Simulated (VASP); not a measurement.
**CuF2: cell size against the level of theory**

Aim: relax CuF2 at several levels and hold each cell against experiment. The levels: PBEsol, LDA, PBE, r2SCAN and PBEsol + D3(BJ). The start is a cell from a database of measured crystal structures.

Main program and level: VASP 6.6.1; PBEsol, no spin polarisation; plane waves and PAW (Cu, F), in the first sound run; inputs show where later runs differ.

### 1. Set-up

Before any relaxation, the start is as follows. It takes space group P2_1/c (No. 14, monoclinic). The conventional cell has a = 3.309 Å, b = 4.569 Å, c = 5.362 Å, α = 90.00°, β = 121.11°, γ = 90.00°. Cu has 6 F at 1.92 to 2.31 Å nearest. F has 3 Cu at 1.92 to 2.31 Å nearest. Farther neighbours and most contacts between anions are not listed.

### 2. Relaxation with PBEsol

The start need not lie at this functional's minimum. ISIF = 3 frees volume, shape and positions, and EDIFFG sets the threshold on forces and stress at which the search stops. PBEsol restores the gradient expansion of exchange and is tuned for the cells of solids.

INCAR reads:

```
SYSTEM = CuF2
PREC = Accurate
ENCUT = 560
EDIFF = 1E-06
NELM = 100
ISMEAR = -1
SIGMA = 0.05
LREAL = .FALSE.
ALGO = Normal
GGA = PS
NBANDS = 31
LASPH = .TRUE.
LORBIT = 11
LWAVE = .FALSE.
LCHARG = .FALSE.
KPAR = 2
IBRION = 2
NSW = 60
ISIF = 3
EDIFFG = -0.01
```

POSCAR reads:

```
CuF2
1.0
    3.3090000000      0.0000000000      0.0000000000
    0.0000000000      4.5690000000      0.0000000000
   -2.7704530009      0.0000000000      4.5908206423
Cu F
2 4
Direct
    0.0000000000      0.0000000000      0.0000000000
    0.0000000000      0.5000000000      0.5000000000
    0.2558000000      0.2968000000      0.2951000000
    0.7442000000      0.7968000000      0.2049000000
    0.7442000000      0.7032000000      0.7049000000
    0.2558000000      0.2032000000      0.7951000000
```

KPOINTS reads:

```
Automatic mesh
0
Gamma
7 4 4
0 0 0
```

PAW data sets: Cu and F (PBE family, release 64).

Command:

```sh
> mpirun -np 2 vasp_std
```

What it wrote:

```text
[banner, memory and clock lines left out]
running    2 mpi-ranks, on    1 nodes
 distrk:  each k-point on    1 cores,    2 groups
 distr:  one band on    1 cores,    1 groups

 POSCAR found type information on POSCAR CuF
 POSCAR found :  2 types and       6 ions
|                                                                             |
|               ----> ADVICE to this user running VASP <----                  |
|                                                                             |
|     You enforced a specific xc type in the INCAR file but a different       |
|     [... a line on the potential file left out ...]
|     I HOPE YOU KNOW WHAT YOU ARE DOING!                                     |
|                                                                             |

 LDA part: xc-table for (Slater+PW92), standard interpolation
 POSCAR, INCAR and KPOINTS ok, starting setup
 FFT: planning ... GRIDC
 FFT: planning ... GRID_SOFT
 FFT: planning ... GRID
 WAVECAR not read
 entering main loop
       N       E                     dE             d eps       ncg     rms          rms(c)
DAV:   1     0.636052958158E+03    0.63605E+03   -0.26321E+04  2885   0.242E+03
DAV:   2     0.610692758818E+02   -0.57498E+03   -0.53234E+03  3007   0.536E+02
DAV:   3    -0.270589114158E+02   -0.88128E+02   -0.85320E+02  3513   0.232E+02
DAV:   4    -0.306530169935E+02   -0.35941E+01   -0.35658E+01  3697   0.493E+01
DAV:   5    -0.307181652612E+02   -0.65148E-01   -0.65104E-01  3463   0.619E+00    0.147E+01
DAV:   6    -0.261860991296E+02    0.45321E+01   -0.35872E+01  3944   0.108E+02    0.813E+00
DAV:   7    -0.251899901647E+02    0.99611E+00   -0.55091E+00  3730   0.958E+01    0.281E+00
DAV:   8    -0.251856803594E+02    0.43098E-02   -0.10020E+00  4199   0.873E+00    0.121E+00
DAV:   9    -0.251489147388E+02    0.36766E-01   -0.74112E-02  4917   0.708E+00    0.307E-01
DAV:  10    -0.251492519028E+02   -0.33716E-03   -0.26179E-02  4276   0.320E+00    0.118E-01
DAV:  11    -0.251492549404E+02   -0.30375E-05   -0.93157E-04  4277   0.675E-01    0.294E-02
DAV:  12    -0.251492926848E+02   -0.37744E-04   -0.11924E-04  3295   0.104E-01    0.879E-03
DAV:  13    -0.251492944571E+02   -0.17723E-05   -0.46714E-06  3002   0.678E-02    0.535E-03
DAV:  14    -0.251492938300E+02    0.62714E-06   -0.16227E-06  2106   0.503E-02
   1 F= -.25149294E+02 E0= -.25127122E+02  d E =-.251493E+02
 curvature:   0.00 expect dE= 0.000E+00 dE for cont linesearch  0.000E+00
 trial: gam= 0.00000 g(F)=  0.778E-03 g(S)=  0.171E-01 ort = 0.000E+00 (trialstep = 0.100E+01)
 search vector abs. value=  0.179E-01
 bond charge predicted
       N       E                     dE             d eps       ncg     rms          rms(c)
DAV:   1    -0.253764286365E+02   -0.22713E+00   -0.48974E+00  3783   0.300E+01    0.363E+00
DAV:   2    -0.251725191172E+02    0.20391E+00   -0.86275E-01  3825   0.145E+01    0.789E-01
DAV:   3    -0.251622541316E+02    0.10265E-01   -0.31199E-02  4162   0.397E+00    0.457E-01
DAV:   4    -0.251595884202E+02    0.26657E-02   -0.34326E-03  4181   0.169E+00    0.251E-01
DAV:   5    -0.251579466325E+02    0.16418E-02   -0.25066E-03  4291   0.669E-01    0.698E-02
DAV:   6    -0.251578778428E+02    0.68790E-04   -0.41184E-04  4142   0.308E-01    0.133E-02
DAV:   7    -0.251578839870E+02   -0.61442E-05   -0.31946E-05  4128   0.845E-02    0.890E-03
DAV:   8    -0.251578831488E+02    0.83817E-06   -0.58992E-06  3062   0.218E-02
   2 F= -.25157883E+02 E0= -.25136268E+02  d E =-.858932E-02
[... from here on, the cycles between the ionic steps are left out ...]
   3 F= -.25157918E+02 E0= -.25136276E+02  d E =-.862423E-02
   4 F= -.25160836E+02 E0= -.25139084E+02  d E =-.291785E-02
   5 F= -.25167194E+02 E0= -.25145149E+02  d E =-.927547E-02
   6 F= -.25168501E+02 E0= -.25146150E+02  d E =-.105825E-01
   7 F= -.25169829E+02 E0= -.25147548E+02  d E =-.119110E-01
   8 F= -.25171387E+02 E0= -.25148992E+02  d E =-.155800E-02
   9 F= -.25171385E+02 E0= -.25148993E+02  d E =-.155622E-02
  10 F= -.25172635E+02 E0= -.25150349E+02  d E =-.124997E-02
  11 F= -.25172826E+02 E0= -.25150584E+02  d E =-.144054E-02
  12 F= -.25172835E+02 E0= -.25150696E+02  d E =-.144964E-02
  13 F= -.25172892E+02 E0= -.25150702E+02  d E =-.150703E-02
  14 F= -.25173476E+02 E0= -.25151136E+02  d E =-.583368E-03
  15 F= -.25173874E+02 E0= -.25151378E+02  d E =-.981998E-03
  16 F= -.25174070E+02 E0= -.25151252E+02  d E =-.117722E-02
  17 F= -.25174087E+02 E0= -.25151386E+02  d E =-.119489E-02
  18 F= -.25174390E+02 E0= -.25151581E+02  d E =-.302685E-03
  19 F= -.25174536E+02 E0= -.25151597E+02  d E =-.448944E-03
  20 F= -.25174696E+02 E0= -.25151680E+02  d E =-.159524E-03
  21 F= -.25174879E+02 E0= -.25151630E+02  d E =-.342726E-03
  22 F= -.25174915E+02 E0= -.25151682E+02  d E =-.357375E-04
 ZBRENT: can't locate minimum, use default step
 trial-energy change:   -0.000036  1 .order   -0.000043   -0.000039   -0.000047
 step:   2.7587(harm=  2.7587)  dis= 0.00243  next Energy=   -25.175098 (dE=-0.219E-03)
 bond charge predicted
       N       E                     dE             d eps       ncg     rms          rms(c)
DAV:   1    -0.251753083056E+02   -0.39356E-03   -0.15001E-01  3053   0.320E+00    0.228E-01
DAV:   2    -0.251751133700E+02    0.19494E-03   -0.67767E-03  4389   0.922E-01    0.929E-02
DAV:   3    -0.251749989049E+02    0.11447E-03   -0.11677E-04  4262   0.165E-01    0.405E-02
DAV:   4    -0.251749734184E+02    0.25486E-04   -0.27493E-05  4487   0.141E-01    0.886E-03
DAV:   5    -0.251749722752E+02    0.11432E-05   -0.88203E-06  3270   0.623E-02    0.312E-03
DAV:   6    -0.251749724821E+02   -0.20690E-06   -0.20809E-06  2035   0.119E-02
  23 F= -.25174972E+02 E0= -.25151793E+02  d E =-.935854E-04
 curvature:  -4.91 expect dE=-0.650E-04 dE for cont linesearch -0.577E-06
 trial: gam= 0.10082 g(F)=  0.537E-05 g(S)=  0.786E-05 ort = 0.387E-05 (trialstep = 0.110E+01)
 search vector abs. value=  0.153E-04
 reached required accuracy - stopping structural energy minimisation
```

The job ended after 10 min (2 MPI ranks of Intel Xeon Platinum 8488C (Sapphire Rapids), shared host; peak memory 0.5 GiB; 20 min of CPU time).

The logs omit lines about the potential files and the build; timing stands in the text.

OUTCAR, selected parts (step 2):

```text
ion  position               nearest neighbor table
   1  0.000  0.000  0.000-   3 1.92   5 1.92   4 1.94   6 1.94   4 2.31   6 2.31
   2  0.000  0.500  0.500-   4 1.92   6 1.92   5 1.94   3 1.94   5 2.31   3 2.31
   3  0.256  0.297  0.295-   1 1.92   2 1.94   2 2.31
   4  0.744  0.797  0.205-   2 1.92   1 1.94   1 2.31
   5  0.744  0.703  0.705-   1 1.92   2 1.94   2 2.31
   6  0.256  0.203  0.795-   2 1.92   1 1.94   1 2.31

  LATTYP: Found a simple monoclinic cell.
 ALAT       =     3.3090000000
 B/A-ratio  =     1.3807796917
 C/A-ratio  =     1.3968875959
 COS(beta)  =    -0.1165105848

 Subroutine GETGRP returns: Found  4 space group operations
 (whereof  2 operations were pure point group operations)

The static configuration has the point symmetry S_2 .
 The point group associated with its full space group is C_2h.

 Found     45 irreducible k-points:

   k-points           NKPTS =     45   k-points in BZ     NKDIM =     45   number of bands    NBANDS=     31

   dimension x,y,z NGX =    28 NGY =   36 NGZ =   42
   dimension x,y,z NGXF=    56 NGYF=   72 NGZF=   84

   ENCUT  =  560.0 eV  41.16 Ry    6.42 a.u.   6.38  8.82 10.35*2*pi/ulx,y,z

   NELECT =      50.0000    total number of electrons

 k-points in reciprocal lattice and weights: Automatic mesh
   0.00000000  0.00000000  0.00000000       0.009
   0.14285714  0.00000000  0.00000000       0.018
   0.28571429  0.00000000  0.00000000       0.018
   0.42857143  0.00000000  0.00000000       0.018
   0.00000000  0.25000000  0.00000000       0.018
   0.14285714  0.25000000  0.00000000       0.036
   0.28571429  0.25000000  0.00000000       0.036
   0.42857143  0.25000000  0.00000000       0.036
   0.00000000  0.50000000  0.00000000       0.009
[...]
0.28571429  0.50000000  0.50000000       0.018
   0.42857143  0.50000000  0.50000000       0.018

 average (electrostatic) potential at core
       1 -68.5625       2 -68.5625       3 -77.2753       4 -77.2753       5 -77.2753
       6 -77.2753

 E-fermi :   1.7462

 k-point     1 :       0.0000    0.0000    0.0000
  band No.  band energies     occupation
    ...
     21       0.1920      2.00000
     22       0.5133      2.00000
     23       0.9337      2.00000
     24       1.6851      1.54464
     25       1.7459      1.00240
     26       2.4279      0.00000
     27       4.9194      0.00000
     28      10.6218      0.00000
     29      10.6298      0.00000
     30      11.4842      0.00000
    ...

 k-point     2 :       0.1429    0.0000    0.0000
  band No.  band energies     occupation
    ...
     21       0.3525      2.00000
     22       0.7651      2.00000
     23       0.8711      2.00000
     24       1.4622      1.99319
     25       1.5562      1.95621
     26       2.3697      0.00001
     27       5.7027      0.00000
     28      10.6479      0.00000
     29      11.2738      0.00000
     30      11.9770      0.00000
    ...

 k-point     3 :       0.2857    0.0000    0.0000
  band No.  band energies     occupation
    ...
     21       0.5727      2.00000
     22       0.7517      2.00000
     23       0.9512      2.00000
     24       1.0410      2.00000
     25       1.4025      1.99793
     26       2.3186      0.00002
     27       7.5112      0.00000
     28      10.6823      0.00000
     29      12.5157      0.00000
     30      12.6080      0.00000
    ...

  Total       -0.0127460      0.0185514      0.0010542      0.0000000      0.0000000      0.0153353
  in kB       -0.3043945      0.4430377      0.0251767      0.0000000      0.0000000      0.3662314
  external PRESSURE =       0.0546067 kB  Pullay stress =       0.0000000 kB

  energy-cutoff  :      560.00
  volume of cell :       67.09
      direct lattice vectors                 reciprocal lattice vectors
     3.144249774  0.000000000 -0.084709254     0.323151312  0.000000000  0.189689295
     0.000000000  4.624403910  0.000000000     0.000000000  0.216244087  0.000000000
    -2.751902964  0.000000000  4.688092970     0.005839028  0.000000000  0.216733850

 POSITION                                       TOTAL-FORCE (eV/Angst)
 -----------------------------------------------------------------------------------
      0.00000      0.00000      0.00000         0.000000      0.000000      0.000000
     -1.37595      2.31220      2.34405         0.000000      0.000000      0.000000
      0.02875      1.36435      1.35948         0.004592     -0.001946     -0.001723
      1.73955      3.67655      0.89986        -0.004592     -0.001946      0.001723
      0.36360      3.26006      3.24391        -0.004592      0.001946      0.001723
     -1.34721      0.94786      3.70352         0.004592      0.001946     -0.001723
 -----------------------------------------------------------------------------------
    total drift:                                0.000000      0.000000     -0.000000

  FREE ENERGIE OF THE ION-ELECTRON SYSTEM (eV)
  ---------------------------------------------------
  free  energy   TOTEN  =       -25.1749724821 eV

  energy  without entropy=      -25.1286128771  energy(sigma->0) =      -25.15179268

 reached required accuracy - stopping structural energy minimisation

 total charge
# of ion       s       p       d       tot
------------------------------------------
    1        0.286   0.329   9.107   9.722
    2        0.286   0.329   9.107   9.722
    3        1.734   4.317   0.000   6.051
    4        1.734   4.317   0.000   6.051
    5        1.734   4.317   0.000   6.051
    6        1.734   4.317   0.000   6.051
--------------------------------------------------
tot          7.509  17.927  18.213  43.649

[... 3 further parts left out ...]
```

CONTCAR:

```
CuF2
   1.00000000000000
     3.1442497737908774    0.0000000000000000   -0.0847092536660141
     0.0000000000000000    4.6244039102945624    0.0000000000000000
    -2.7519029638292056    0.0000000000000000    4.6880929701260659
  Cu              F
     2     4
Direct
     0.0000000000000000    0.0000000000000000    0.0000000000000000
     0.0000000000000000    0.5000000000000000    0.5000000000000000
     0.2671671211163700    0.2950318023093905    0.2948121248254127
     0.7328328788836296    0.7950318023093902    0.2051878751745873
     0.7328328788836296    0.7049681976906098    0.7051878751745873
     0.2671671211163700    0.2049681976906096    0.7948121248254127
```

This run has no spin polarisation, although Cu can carry a moment. The k-mesh is coarse for a metal. The PAW data sets were made with PBE, which is usual practice but a small mismatch for other functionals. Oxides and halides of Cu are often magnetic insulators, and a metal at this level, without U or exact exchange, may be an artefact. The run keeps the 4 symmetry operations of its start, so it cannot find a distortion of lower symmetry.

The steps of the relaxation (22 of 23):

| step | energy less that of the first step (eV) | largest force (eV/Å) | pressure (GPa) | volume (Å³) |
| --- | --- | --- | --- | --- |
| 1 | 0.0000 | 0.0635 | -1.81 | 69.41 |
| 2 | -0.0086 | 0.0219 | 0.36 | 68.10 |
| 3 | -0.0086 | 0.0202 | 0.33 | 68.17 |
| 4 | -0.0115 | 0.0263 | 0.30 | 68.11 |
| 5 | -0.0179 | 0.0464 | 0.16 | 67.95 |
| 6 | -0.0192 | 0.0886 | 0.17 | 67.56 |
| 7 | -0.0205 | 0.0715 | 0.18 | 67.73 |
| 8 | -0.0221 | 0.0272 | -0.59 | 67.98 |
| 9 | -0.0221 | 0.0293 | -0.53 | 67.96 |
| 10 | -0.0233 | 0.0339 | -0.10 | 67.67 |
| 11 | -0.0235 | 0.0390 | -0.03 | 67.56 |
| 13 | -0.0236 | 0.0444 | 0.13 | 67.46 |
| 14 | -0.0242 | 0.0326 | 0.07 | 67.43 |
| 15 | -0.0246 | 0.0222 | 0.01 | 67.40 |
| 16 | -0.0248 | 0.0048 | -0.08 | 67.34 |
| 17 | -0.0248 | 0.0118 | -0.08 | 67.36 |
| 18 | -0.0251 | 0.0085 | 0.07 | 67.24 |
| 19 | -0.0252 | 0.0134 | 0.26 | 67.09 |
| 20 | -0.0254 | 0.0125 | 0.16 | 67.11 |
| 21 | -0.0256 | 0.0145 | -0.06 | 67.17 |
| 22 | -0.0256 | 0.0148 | -0.08 | 67.15 |
| 23 | -0.0257 | 0.0053 | 0.01 | 67.09 |

```
     cell as run  before   after  change
           a (Å)   3.309   3.145  -4.9 %
           b (Å)   4.569   4.624  +1.2 %
           c (Å)   5.362   5.436  +1.4 %
           β (°)  121.11  121.96  +0.7 %
volume (Å³/atom)   11.57   11.18  -3.3 %
```

The atoms that moved most (Å, as changes of fractional coordinates times the final cell):

```
atom      dx      dy      dz  length
  F6   0.037   0.008  -0.002   0.038
  F5  -0.037   0.008   0.002   0.038
  F4  -0.037  -0.008   0.002   0.038
  F3   0.037  -0.008  -0.002   0.038
```

The relaxed structure:

```xyz
6
Lattice="3.1442 0.0000 -0.0847 0.0000 4.6244 0.0000 -2.7519 0.0000 4.6881" Properties=species:S:1:pos:R:3 pbc="T T T"
Cu    0.0000    0.0000    0.0000
Cu   -1.3760    2.3122    2.3440
F     0.0287    1.3643    1.3595
F     1.7396    3.6765    0.8999
F     0.3636    3.2601    3.2439
F    -1.3472    0.9479    3.7035
```

This step gave:

| Item | Value |
| --- | --- |
| electrons | 50 |
| bands | 31 |
| irreducible k-points | 45 |
| symmetry operations | 4 |
| free energy (TOTEN) | -25.17 eV |
| energy at zero smearing | -25.15 eV |
| Fermi energy | 1.746 eV |
| pressure | 0.005461 GPa |
| metallic | yes |
| SCF cycles over all ionic steps | 155 |

It ends with a largest force of 0.005 eV/Å and a pressure of 0.01 GPa. The volume lies -3.3 % from that of the database's start, which holds the thermal and zero-point expansion of its experiment. The conventional cell has a = 3.145, b = 4.624 and c = 5.436 Å.

[end of part 1 of 3]

[Lines on the potential files, build, host, timing and source positions are cut from VASP's logs without a mark.]

[Logs are printed without paths, hosts, clocks, repeated set-up lines and the standing remarks that a program may print on its own settings, such as how far it seeks lower states.]

[Hosts, paths, dates, database ids (printed as entryN), source tags and the programs' standing remarks are cut or masked in the printed files.]

[A measured line is paired with the nearest computed mode of its activity, which favours agreement.]

[In band tables of VASP the shares of atoms and orbitals are scaled to a sum of 1 inside the atoms' spheres.]
